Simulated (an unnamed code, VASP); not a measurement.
# Cross-check of ZnCr2Se4 between VASP and the unnamed code, part 2 of 2

Wanted: the spread between two codes on one cell, functional and k mesh.

VASP 6.6.1 and the unnamed code.

So far. Step 2 (VASP: single point, PBE, DFT+U): The run ends at a pressure of 6.18 GPa, with forces up to 0.51 eV/Å.

In doubt: warnings of the run leave room for a lower electronic state, so energies may not be the lowest and differences between runs may mislead.

## 3. The unnamed code: single point, PBE, DFT+U

Level of this step: the unnamed code beside VASP: Kohn-Sham DFT, plane waves, PBE, DFT+U (unnamed code).

The unnamed code runs on its default PAW (the set named soft_2) files.

The same cell, functional, mesh and smearing now go to the unnamed code, which takes its cutoff from its data sets.

File input.yaml:

```yaml
crystal:
  lattice:
    - [0.0, 5.22, 5.22]
    - [5.22, 0.0, 5.22]
    - [5.22, 5.22, 0.0]
  atoms:
    - { symbol: Zn, position: [0.0, 0.0, 0.0] }
    - { symbol: Zn, position: [0.25, 0.25, 0.25] }
    - { symbol: Cr, position: [0.625, 0.625, 0.625], spin: 3.0 }
    - { symbol: Cr, position: [0.125, 0.625, 0.625], spin: 3.0 }
    - { symbol: Cr, position: [0.625, 0.625, 0.125], spin: -3.0 }
    - { symbol: Cr, position: [0.625, 0.125, 0.625], spin: -3.0 }
    - { symbol: Se, position: [0.3849, 0.3849, 0.3849] }
    - { symbol: Se, position: [0.4047, 0.8651, 0.8651] }
    - { symbol: Se, position: [0.3849, 0.3849, 0.8453] }
    - { symbol: Se, position: [0.8651, 0.4047, 0.8651] }
    - { symbol: Se, position: [0.8453, 0.3849, 0.3849] }
    - { symbol: Se, position: [0.8651, 0.8651, 0.8651] }
    - { symbol: Se, position: [0.3849, 0.8453, 0.3849] }
    - { symbol: Se, position: [0.8651, 0.8651, 0.4047] }
hamiltonian:
  xc: pbe
  pseudopotentials: { kind: paw }
  hubbard: { sites: [{ species: Cr, l: d, u_eff: 3.5 }] }
magnetization:
  spin_polarized: true
kpoints:
  mp_grid: { grid: [6, 6, 6] }
scf:
  occupations: { method: fermi_dirac, width: 0.05 }
  n_extra_bands: 15
output:
  forces: true
  stress: true
  eigenvalues: true
```

On the command line:

```console
$ dft run input.yaml --threads 4 --pin off --max-ram 9216MiB --backend cpu --events-out ev --progress --plain --runs-dir out
```

Numbers of over 12 decimals in the logs are rounded to 6 here.

Output:

```text
Zn: projections on atomic orbitals take those of the free atom [Ar] 3d10 4s2, of charge +0.00 (hamiltonian.pseudopotentials.projection_atoms); the dataset's partial waves leave at most 6.8e-7 of an orbital's norm unspanned inside its sphere
Cr: projections on atomic orbitals take those of the free atom [Ne] 3s2 3p6 3d5 4s1, of charge +0.00 (hamiltonian.pseudopotentials.projection_atoms); the dataset's partial waves leave at most 7.0e-7 of an orbital's norm unspanned inside its sphere
Se: projections on atomic orbitals take those of the free atom [Ar] 3d10 4s2 4p4, of charge +0.00 (hamiltonian.pseudopotentials.projection_atoms); the dataset's partial waves leave at most 2.3e-6 of an orbital's norm unspanned inside its sphere
scf.n_extra_bands = 15 over 104 filled bands (N_el = 208.0): the run solves 119 bands
Engine: dft, x86_64-unknown-linux-gnu
Pseudopotentials: kind: paw
Pseudopotential: Zn, paw, valence charge 12, recommended cutoff 420 eV (normal), Zn.paw
Pseudopotential: Cr, paw, valence charge 14, recommended cutoff 420 eV (normal), Cr.paw
Pseudopotential: Se, paw, valence charge 16, recommended cutoff 420 eV (normal), Se.paw
Functional definition: PBE
  parameter kappa = 0.804
  parameter beta = 0.066725
  exchange = pbe_x(kappa = kappa, mu = beta*pi^2/3)
  correlation = pbe_c(beta = beta)
Crystal: 14 atoms, lattice volume = 284.473 Å³
Basis set: ecut = 420 eV, 5601 PW (Γ), exchange–correlation on 100×100×100 points (8 copies of the dense FFT grid, shifted against one another)
Bands: 119, of which v1, the nominal top of the filled ones, is band 104 counted from 1 (103 counted from 0)
Symmetry: 8 space group operations
Space group: Imma (ITA 74), of the structure as read, at distance tolerance 6.6e-5 Å
Magnetic group: BNS 141.555 (UNI 1215), of the structure as read, at distance tolerance 6.6e-5 Å
k-points: 46 of 216
Non-local potential: Zn, projectors of the file, l = 0: 2, l = 1: 2, l = 2: 3, l = 3: 1
Non-local potential: Cr, projectors of the file, l = 0: 3, l = 1: 2, l = 2: 3, l = 3: 1
Non-local potential: Se, projectors of the file, l = 0: 2, l = 1: 2, l = 2: 3, l = 3: 1
PAW form: soft (Blöchl's): semilocal exchange-correlation on the pseudo side does not see the compensation charge
PAW one-centre angular grid: Zn, 590 points (default); XC on 64 Gauss nodes
PAW one-centre angular grid: Cr, 590 points (default); XC on 64 Gauss nodes
PAW one-centre angular grid: Se, 590 points (default); XC on 64 Gauss nodes
Initial density: superposition of atomic densities (chi_scale 0.1, normalization cell, long waves kept (reshape's long-wave potential 0.01 eV rms))
Starting moments: Σ|m| = 12 μB on 4 of 14 sites
Starting magnetic order: altermagnet, d-wave, planar spin-momentum locking; spin-degenerate planes through Γ normal to [1 -1 1], [1 1 -1] of the run's lattice
Initial wavefunctions: pseudopotential atomic-orbital guess
Functional: x = pbe(κ = 0.804, μ = 0.219515), c = pbe(β = 0.066725)
SCF iter   1: F=—  HF=-63900.029910 eV  |F-HF|=—  |Δ(HF+E_count)|=         —  Δρ=3.59e-2 (↑3.59e-2 ↓3.59e-2)  dr2=1.36e1  dr2_m=1.16e0  M=-0.000 μB ∫|m|=15.659 μB  β_m=1.00  ethr=3.10e-3  ⟨swp⟩=5.6  Hψ=35583  notcnv=0  defer=45
preconditioner: auto → Kerker (q_TF=auto, 2.590 Å⁻¹)  [metal: Δε(μ)=0.008 eV  Ē_g=7.826 eV  σ=0.050 eV  W_gap=0.04  n_scr=64 (ndim 8)  ℏωp=21.6 eV  f_vac=0.029  D(μ)=2.90/eV (n_scr^D=14)]
spin=Collinear: Kerker preconditioning applied to the charge; magnetization (m = ρ↑ − ρ↓) channel mixes plain (no charge-response kernel on spin).
SCF iter   2: F=—  HF=-63900.445388 eV  |F-HF|=—  |Δ(HF+E_count)|=   4.15e-1  Δρ=1.66e-2 (↑1.66e-2 ↓1.66e-2)  dr2=3.18e0  dr2_m=7.24e-2  M=0.000 μB ∫|m|=15.860 μB  β_m=1.00  ethr=3.10e-3  ⟨swp⟩=2.6  Hψ=16585  notcnv=0  defer=346
SCF iter   3: F=—  HF=-63900.996199 eV  |F-HF|=—  |Δ(HF+E_count)|=   5.51e-1  Δρ=1.09e-2 (↑1.09e-2 ↓1.09e-2)  dr2=1.53e0  dr2_m=9.14e-3  M=-0.000 μB ∫|m|=15.820 μB  β_m=0.30  ethr=1.53e-3  ⟨swp⟩=2.5  Hψ=11727  notcnv=0  defer=358
SCF iter   4: F=—  HF=-63901.089716 eV  |F-HF|=—  |Δ(HF+E_count)|=   9.35e-2  Δρ=3.38e-3 (↑3.38e-3 ↓3.38e-3)  dr2=2.02e-1  dr2_m=2.58e-3  M=-0.000 μB ∫|m|=15.775 μB  β_m=1.00  ethr=7.38e-4  ⟨swp⟩=2.3  Hψ=17306  notcnv=0  defer=486
SCF iter   5: F=—  HF=-63901.310978 eV  |F-HF|=—  |Δ(HF+E_count)|=   2.21e-1  Δρ=3.87e-3 (↑3.87e-3 ↓3.87e-3)  dr2=1.47e-1  dr2_m=1.20e-2  M=0.000 μB ∫|m|=15.573 μB  β_m=0.30  ethr=9.70e-5  ⟨swp⟩=2.9  Hψ=15551  notcnv=0  defer=486
SCF iter   6: F=—  HF=-63901.437915 eV  |F-HF|=—  |Δ(HF+E_count)|=   1.27e-1  Δρ=1.78e-3 (↑1.78e-3 ↓1.78e-3)  dr2=2.37e-2  dr2_m=4.74e-3  M=0.000 μB ∫|m|=15.533 μB  β_m=0.30  ethr=7.07e-5  ⟨swp⟩=2.7  Hψ=14230  notcnv=0  defer=492
SCF iter   7: F=—  HF=-63901.528224 eV  |F-HF|=—  |Δ(HF+E_count)|=   9.03e-2  Δρ=2.26e-3 (↑2.26e-3 ↓2.26e-3)  dr2=6.10e-2  dr2_m=9.43e-4  M=-0.000 μB ∫|m|=15.523 μB  β_m=1.00  ethr=1.14e-5  ⟨swp⟩=2.3  Hψ=22372  notcnv=0  defer=528
SCF iter   8: F=—  HF=-63901.563909 eV  |F-HF|=—  |Δ(HF+E_count)|=   3.57e-2  Δρ=1.15e-3 (↑1.15e-3 ↓1.15e-3)  dr2=2.33e-3  dr2_m=2.18e-3  M=-0.000 μB ∫|m|=15.373 μB  β_m=0.30  ethr=1.14e-5  ⟨swp⟩=2.3  Hψ=14379  notcnv=0  defer=550
[...]
Mixer restart at iter 15: flushing history
spin-set hold released at iteration 15 (site moments contracting): the magnetisation degrees of freedom join the quasi-Newton model from the next iteration; the mixer history was flushed
SCF iter  16: F=—  HF=-63901.634963 eV  |F-HF|=—  |Δ(HF+E_count)|=   1.47e-3  Δρ=6.85e-4 (↑6.85e-4 ↓6.85e-4)  dr2=1.69e-4  dr2_m=1.19e-3  M=-0.000 μB ∫|m|=15.025 μB  β_m=0.32  ethr=4.57e-8  ⟨swp⟩=2.0  Hψ=15870  notcnv=0  defer=532
SCF iter  17: F=—  HF=-63901.637972 eV  |F-HF|=—  |Δ(HF+E_count)|=   3.01e-3  Δρ=3.33e-4 (↑3.33e-4 ↓3.33e-4)  dr2=2.09e-5  dr2_m=2.78e-4  M=-0.000 μB ∫|m|=14.946 μB  β_m=0.53  ethr=4.57e-8  ⟨swp⟩=3.0  Hψ=22064  notcnv=0  defer=534
SCF iter  18: F=—  HF=-63901.638826 eV  |F-HF|=—  |Δ(HF+E_count)|=   8.55e-4  Δρ=1.02e-4 (↑1.02e-4 ↓1.02e-4)  dr2=1.41e-5  dr2_m=2.43e-5  M=0.000 μB ∫|m|=14.871 μB  β_m=0.68  ethr=1.01e-8  ⟨swp⟩=3.0  Hψ=23412  notcnv=0  defer=560
SCF iter  19: F=—  HF=-63901.638865 eV  |F-HF|=—  |Δ(HF+E_count)|=   3.87e-5  Δρ=4.41e-5 (↑4.41e-5 ↓4.41e-5)  dr2=2.53e-5  dr2_m=4.49e-7  M=0.000 μB ∫|m|=14.862 μB  β_m=0.81  ethr=6.79e-9  ⟨swp⟩=2.0  Hψ=20274  notcnv=0  defer=566
SCF iter  20: F=—  HF=-63901.638865 eV  |F-HF|=—  |Δ(HF+E_count)|=   7.80e-8  Δρ=2.31e-5 (↑2.31e-5 ↓2.31e-5)  dr2=6.63e-6  dr2_m=2.52e-7  M=-0.000 μB ∫|m|=14.862 μB  β_m=0.78  ethr=6.79e-9  ⟨swp⟩=2.0  Hψ=12913  notcnv=0  defer=566
SCF iter  21: F=—  HF=-63901.638864 eV  |F-HF|=—  |Δ(HF+E_count)|=   7.48e-7  Δρ=6.26e-6 (↑6.26e-6 ↓6.26e-6)  dr2=4.09e-7  dr2_m=3.85e-9  M=0.000 μB ∫|m|=14.862 μB  β_m=0.61  ethr=3.19e-9  ⟨swp⟩=2.0  Hψ=13992  notcnv=0  defer=566
SCF iter  22: F=-63901.638864 eV  HF=-63901.638864 eV  |F-HF|=2.67e-8  |Δ(HF+E_count)|=   1.66e-7  Δρ=2.10e-6 (↑2.10e-6 ↓2.10e-6)  dr2=7.89e-8  dr2_m=8.48e-10  M=0.000 μB ∫|m|=14.862 μB  ethr=4.81e-11  ⟨swp⟩=8.3  Hψ=45976  notcnv=0
SCF 1 converged in 22 iterations: F = -63901.638864 eV  dr2 = 7.89e-8
  greatest PAW one-centre occupation: 1.000 electrons in one spin orbital (limit 2), on the Cr atom at site 3 (counted from 0), in its partial waves of l = 0
WARN: an SCF from ferromagnetic starting moments (0.00, 0.00, -3.18, -3.18, -3.18, -3.18, 0.00, 0.00, 0.00, 0.00, 0.00, 0.00, 0.00, 0.00 Bohr magnetons, atom by atom) was not made, by what the run has read of turns of its moments that order reads lower: the deck asks for what bars it, or types moments that do (magnetization.spin_polarized, in the input reference, names some of the keys), or the run goes by scf.lower_state_search: light, the default, which as a rule tries one only behind a close that has lost an order of both signs, or on which an open d or half-filled 4f shell of a PAW file has lost a moment that was set nearer to Hund's than to what is left; [rest of the remark cut]
SCF converged after 22 iterations
Magnetization: 0.0000 μB (104.0000 up, 104.0000 down)
Absolute magnetization: 14.8691 μB (∫|ρ↑−ρ↓|, with the PAW one-centre terms)
Spin contamination: 6.6937 ħ² per cell (⟨S²⟩ above its minimum at these occupations)
Per-site moments (μB) at R_I (Å): [(2.8563475391760704e-10, 1.006229), (2.8563528819235204e-10, 1.006229), (3.009591, 1.035747), (3.009591, 1.035747), (-3.009591, 1.035747), (-3.009591, 1.035747), (0.047164, 1.006229), (0.047164, 1.006229), (-0.047164, 1.006229), (-0.047164, 1.006229), (0.047164, 1.006229), (0.047164, 1.006229), (-0.047164, 1.006229), (-0.047164, 1.006229)]
Free energy (F): -63901.638864 eV
Harris-Foulkes:  -63901.638864 eV  (|F-HF|=2.67e-8)
Internal energy: -63901.638595 eV  (E = F + TS)
E sigma→0 (E₀):  -63901.638730 eV
Entropy (-TS):   -0.000269 eV (-0.019 meV/atom)
Fermi energy:    9.960051 eV
--- Per-component energies (eV) ---
  E_band       = -3872.307041
  E_kinetic    = 2587.591512
  E_local      = -29990.046979  (includes V_loc(G=0)·N_el)
  E_nonlocal   = -3211.295875
  E_hartree    = 14184.957639
  E_xc         = -1667.993189
  E_vxc        = -1603.500708  (∫ρ·V_xc dr)
  E_hubbard    = 7.454664  (on-site DFT+U / exact-exchange correction)
  E_vhub       = -18.287136  (the Hubbard potential's part of the band-sum identity)
  E_paw        = -23734.134165  (= ΣΔE_a)
  E_vpaw       = -6.689458  (= ΣTr[D̂ρ^β])
  E_aug_tail   = -0.004018  (compensation charges beyond the density's cutoff)
  E_ewald      = -22078.168185
  E_smearing   = -0.000269  (= −TS)
  E_closure    = -0.000000  (closes the sum)
  Σ components = -63901.638864   (vs F -63901.638864, Δ=0.00e0)
--- Forces (eV/Å), atoms counted from 1 ---
  atom   1  Zn     0.00000001     0.00000000    -0.00000000
  atom   2  Zn    -0.00000001    -0.00000000     0.00000000
  atom   3  Cr     0.00000000     0.00000000     0.00000000
  atom   4  Cr     0.00000000     0.00000000     0.00000000
  atom   5  Cr    -0.00000000     0.00000000    -0.00000000
  atom   6  Cr    -0.00000000     0.00000000     0.00000000
  atom   7  Se    -0.27953334    -0.24659409    -0.24659409
  atom   8  Se     0.27953334    -0.24659409    -0.24659409
  atom   9  Se     0.27953334     0.24659410    -0.24659410
  atom  10  Se    -0.27953334     0.24659410    -0.24659410
  atom  11  Se    -0.27953334     0.24659409     0.24659409
  atom  12  Se     0.27953334     0.24659409     0.24659409
  atom  13  Se     0.27953334    -0.24659410     0.24659410
  atom  14  Se    -0.27953334    -0.24659410     0.24659410
  max |Σ_I F_I| component: 8.33e-17 eV/Å
--- Stress (GPa, compression-positive) ---
        6.210382       0.000000      -0.000000
        0.000000       5.894056      -0.000000
       -0.000000      -0.000000       5.894056
  P = ⅓ Tr σ = 5.9995 GPa (59.995 kbar)
--- Band table (eV; the first three rows and the last of 92) ---
  k-point 0 ↑: bands = [... 100 lower, 8.2663, 9.6935, 9.6946, 9.6970, 11.3197, 11.4704, 11.4773, 11.6389, ... 11 higher]
  k-point 1 ↑: bands = [... 100 lower, 8.3196, 9.1398, 9.5986, 9.6153, 11.0746, 11.3133, 11.4940, 11.6098, ... 11 higher]
  k-point 2 ↑: bands = [... 100 lower, 8.3496, 8.5047, 9.3435, 9.3791, 10.7470, 11.1629, 11.2752, 11.5337, ... 11 higher]
  k-point 45 ↓: bands = [... 100 lower, 8.3982, 8.3985, 8.8225, 8.8711, 10.6001, 10.8761, 11.1689, 11.1729, ... 11 higher]
Occupation matrices written to <dir>
```

Wall time 1.7 min (4 threads of Intel Xeon Platinum 8488C (Sapphire Rapids), shared host); peak memory 3.3 GiB; 6.3 min of CPU time.

The run ends at a pressure of 6.00 GPa, with forces up to 0.45 eV/Å.

## 4. Side by side

Known differences besides the PAW data sets themselves: U acts on the PAW sphere in VASP and on atomic orbitals in the unnamed code, so only states and trends compare; the data sets hold 208 valence electrons in the unnamed code (default PAW (the set named soft_2) files) and 120 in VASP; the cutoff is 420 eV in the unnamed code and 350 eV in VASP (PREC = Normal); site moments are counted in spheres of each program's own size. Total energies have different zeros and are not compared.

The two programs side by side:

| quantity | unnamed code | VASP | difference |
| --- | --- | --- | --- |
| pressure (GPa) | 6.00 | 6.18 | -0.18 |
| gap on the k mesh (eV) | 0.471 | 0.711 | -0.239 |
| moment on Cr4 (μB) | 3.01 | 3.12 | -0.11 |
| moment on Cr3 (μB) | 3.01 | 3.12 | -0.11 |
| moment on Cr6 (μB) | -3.01 | -3.12 | +0.11 |
| moment on Cr5 (μB) | -3.01 | -3.12 | +0.11 |

Forces on 10 of the 14 atoms, picked by the larger force of the two programs (eV/Å; atoms numbered as in POSCAR):

| atom | unnamed code x, y, z | VASP x, y, z |
| --- | --- | --- |
| Zn1 | 0.000, 0.000, 0.000 | 0.000, 0.000, 0.000 |
| Zn2 | 0.000, 0.000, 0.000 | 0.000, 0.000, 0.000 |
| Se7 | -0.280, -0.247, -0.247 | -0.314, -0.289, -0.289 |
| Se8 | 0.280, -0.247, -0.247 | 0.314, -0.289, -0.289 |
| Se9 | 0.280, 0.247, -0.247 | 0.314, 0.289, -0.289 |
| Se10 | -0.280, 0.247, -0.247 | -0.314, 0.289, -0.289 |
| Se11 | -0.280, 0.247, 0.247 | -0.314, 0.289, 0.289 |
| Se12 | 0.280, 0.247, 0.247 | 0.314, 0.289, 0.289 |
| Se13 | 0.280, -0.247, 0.247 | 0.314, -0.289, 0.289 |
| Se14 | -0.280, -0.247, 0.247 | -0.314, -0.289, 0.289 |

The forces differ by 30 meV/Å r.m.s., which is 13.3 % of the r.m.s. force of 0.22 eV/Å (both taken over all components). The unnamed code's pressure holds a Pulay correction of 0.04 GPa; VASP's holds none.

## 5. Outcome

| Item | Value |
| --- | --- |
| difference in moment on Cr4 (single point, PBE, DFT+U) | -0.11 μB |

What this shows: The difference in moment on Cr4 is -0.11 μB (single point, PBE, DFT+U). How closely two codes agree says nothing of how well the functional describes the real material.

[Lines on the potential files, build, host, timing and source positions are cut from VASP's logs without a mark.]

[Logs are printed without paths, hosts, clocks, repeated set-up lines and the standing remarks that a program may print on its own settings, such as how far it seeks lower states.]

[Hosts, paths, dates, database ids (printed as entryN), source tags and the programs' standing remarks are cut or masked in the printed files.]
